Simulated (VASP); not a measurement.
# YSe (I4mm) in VASP: further runs, part 2 of 2

VASP 6.6.1.

**3. Electric field gradients, PBEsol (shortest bond scaled by 0.64)**

Contents of INCAR:

```
SYSTEM = YSe
ALGO = Normal
EDIFF = 1E-8
ENCUT = 520
GGA = PS
ISIF = 2
ISMEAR = -1
LASPH = .True.
LCHARG = .False.
LEFG = .True.
LREAL = .False.
LWAVE = .False.
NBANDS = 16
NELM = 80
PREC = Accurate
SIGMA = 0.03
```

Contents of KPOINTS:

```
k-points
0
Gamma
  7 7 7
  0 0 0
```

Contents of POSCAR:

```
YSe
1.0
    0.0000000000      2.8515000000      2.8515000000
    2.8515000000      0.0000000000      2.8515000000
    2.8515000000      2.8515000000      0.0000000000
Y Se
1 1
Direct
    0.4100000000      0.4100000000      0.5900000000
    0.0900000000      0.0900000000     -0.0900000000
```

Potentials or basis: VASP PAW PBE potentials, release 64 (Y_sv, Se).

Run with:

```console
$ cat potpaw_PBE.64/Y_sv/POTCAR potpaw_PBE.64/Se/POTCAR > POTCAR
$ mpirun -np 1 vasp_std > vasp.out
```

OUTCAR:

```text
SYSTEM = YSe
   EDIFF = 1E-8
   ENCUT = 520
   GGA = PS
   ISIF = 2
   ISMEAR = -1
   LASPH = .True.
   LREAL = .False.
   NELM = 80
   PREC = Accurate

 ion  position               nearest neighbor table
   1  0.410  0.410  0.590-   2 1.82   2 3.03   2 3.03   2 3.03   2 3.03
   2  0.090  0.090  0.910-   1 1.82   1 3.03   1 3.03   1 3.03   1 3.03

  LATTYP: Found a face centered cubic cell.
 ALAT       =     5.7030000000

  Lattice vectors:

 A1 = (   0.0000000000,   2.8515000000,   2.8515000000)
 A2 = (   2.8515000000,   0.0000000000,   2.8515000000)
 A3 = (   2.8515000000,   2.8515000000,   0.0000000000)

Analysis of symmetry for initial positions (statically):
=====================================================================
 Subroutine PRICEL returns:
 Original cell was already a primitive cell.

 Routine SETGRP: Setting up the symmetry group for a
 face centered cubic supercell.

[... 645 lines left out ...]
      direct lattice vectors                 reciprocal lattice vectors
     0.000000000  2.851500000  2.851500000    -0.175346309  0.175346309  0.175346309
     2.851500000  0.000000000  2.851500000     0.175346309 -0.175346309  0.175346309
     2.851500000  2.851500000  0.000000000     0.175346309  0.175346309 -0.175346309

 POSITION                                       TOTAL-FORCE (eV/Angst)
 -----------------------------------------------------------------------------------
      2.85150      2.85150      2.33823         0.000000      0.000000     33.052646
      2.85150      2.85150      0.51327         0.000000      0.000000    -33.052646
 -----------------------------------------------------------------------------------
    total drift:                               -0.000002     -0.000002     -0.000127

  FREE ENERGIE OF THE ION-ELECTRON SYSTEM (eV)
  ---------------------------------------------------
  free  energy   TOTEN  =        -5.0417300787 eV

  energy  without entropy=       -5.0340542506  energy(sigma->0) =       -5.03789216

 Electric field gradients (V/A^2)
---------------------------------------------------------------------
 ion       V_xx      V_yy      V_zz      V_xy      V_xz      V_yz
---------------------------------------------------------------------
   1      48.469    48.469   -96.938     0.000     0.000     0.000
   2      77.022    77.022  -154.043     0.000     0.000     0.000
---------------------------------------------------------------------

 Electric field gradients after diagonalization (V/A^2)
 (convention: |V_zz| > |V_xx| > |V_yy|)
----------------------------------------------------------------------
 ion       V_xx      V_yy      V_zz     asymmetry (V_yy - V_xx)/ V_zz
----------------------------------------------------------------------
   1      48.469    48.469   -96.938       0.000
   2      77.022    77.021  -154.043       0.000
----------------------------------------------------------------------

           NMR quadrupolar parameters

 Cq : quadrupolar parameter    Cq=e*Q*V_zz/h
 eta: asymmetry parameters     (V_yy - V_xx)/ V_zz
 Q  : nuclear electric quadrupole moment in mb (millibarn)
----------------------------------------------------------------------
 ion       Cq(MHz)       eta       Q (mb)
----------------------------------------------------------------------
   1      -0.234       0.000       1.000
   2      -0.372       0.000       1.000
----------------------------------------------------------------------
```

OSZICAR:

```text
N       E                     dE             d eps       ncg     rms          rms(c)
DAV:   1     0.767599083053E+02    0.76760E+02   -0.76047E+03  1280   0.949E+02
DAV:   2    -0.887289112127E+00   -0.77647E+02   -0.72408E+02  1736   0.217E+02
DAV:   3    -0.557718379141E+01   -0.46899E+01   -0.46279E+01  1904   0.419E+01
DAV:   4    -0.572496431655E+01   -0.14778E+00   -0.14734E+00  1576   0.715E+00
DAV:   5    -0.572739271467E+01   -0.24284E-02   -0.24283E-02  1784   0.783E-01    0.730E+01
DAV:   6    -0.508537551647E+01    0.64202E+00   -0.96336E-01  1424   0.699E+00    0.386E+01
DAV:   7    -0.504807491983E+01    0.37301E-01   -0.59652E-01  1680   0.490E+00    0.362E+00
DAV:   8    -0.504180525819E+01    0.62697E-02   -0.94787E-02  1336   0.230E+00    0.775E-01
DAV:   9    -0.504187509296E+01   -0.69835E-04   -0.47750E-03  1592   0.533E-01    0.394E-01
DAV:  10    -0.504173996985E+01    0.13512E-03   -0.55958E-04  1504   0.217E-01    0.101E-01
DAV:  11    -0.504173153871E+01    0.84311E-05   -0.77739E-05  1520   0.742E-02    0.437E-02
DAV:  12    -0.504173023984E+01    0.12989E-05   -0.85520E-06  1432   0.268E-02    0.108E-02
DAV:  13    -0.504173022169E+01    0.18150E-07   -0.68208E-07  1680   0.633E-03    0.386E-03
DAV:  14    -0.504173013792E+01    0.83767E-07   -0.62278E-08  1448   0.215E-03    0.167E-03
DAV:  15    -0.504173007437E+01    0.63557E-07   -0.16517E-08  1264   0.111E-03    0.508E-04
DAV:  16    -0.504173007871E+01   -0.43460E-08   -0.18280E-09   744   0.318E-04
   1 F= -.50417301E+01 E0= -.50378922E+01  d E =-.767583E-02
```

stdout:

```text
POSCAR found type information on POSCAR Y Se
 POSCAR found :  2 types and       2 ions
 scaLAPACK will be used
 -----------------------------------------------------------------------------
|                                                                             |
|                                                                             |
|     You enforced a specific xc type in the INCAR file but a different       |
|     I HOPE YOU KNOW WHAT YOU ARE DOING!                                     |
|                                                                             |
 -----------------------------------------------------------------------------

 LDA part: xc-table for (Slater+PW92), standard interpolation
 POSCAR, INCAR and KPOINTS ok, starting setup
 FFT: planning ... GRIDC
 FFT: planning ... GRID_SOFT
 FFT: planning ... GRID
 WAVECAR not read
 entering main loop
ion   1

ion   2
```

Run time: 62 s. Hardware: 1 thread of AMD EPYC, shared host; peak memory 0.17 GiB.

Results:

```yaml
Free_energy: -5.0417 eV
Pressure: 65.1 GPa
Largest_force: 33.053 eV/Å
Band_gap_on_the_k_mesh: zero (an odd number of electrons rules out a gap without spin polarisation)
Largest_electric_field_gradient_by_atom: Y -96.9; Se -154.0 V/Å²
```

Forces in eV/Å, atoms in the order of the input:
```
Y     0.000   0.000  33.053
Se    0.000   0.000 -33.053
```

Stress tensor (GPa, compression positive):
```
 -4.48   0.00   0.00
  0.00  -4.48   0.00
  0.00   0.00 204.23
```

Electric field gradients, principal values (V/Å²):
```tsv
atom	least	middle	greatest (by size)
1 Y	48.469	48.469	-96.938
2 Se	77.021	77.022	-154.043
```

Caveat: the cell differs from its parent crystal (shortest bond scaled by 0.64); atoms lie so close that the PAW spheres overlap strongly, which falsifies energies and pressures; the cell stands under pressure; without QUAD_EFG the Cq values of the log hold for a quadrupole moment of 1 mb, not for the nuclei; the PAW data sets were made with another functional, which shifts forces and pressure a little.
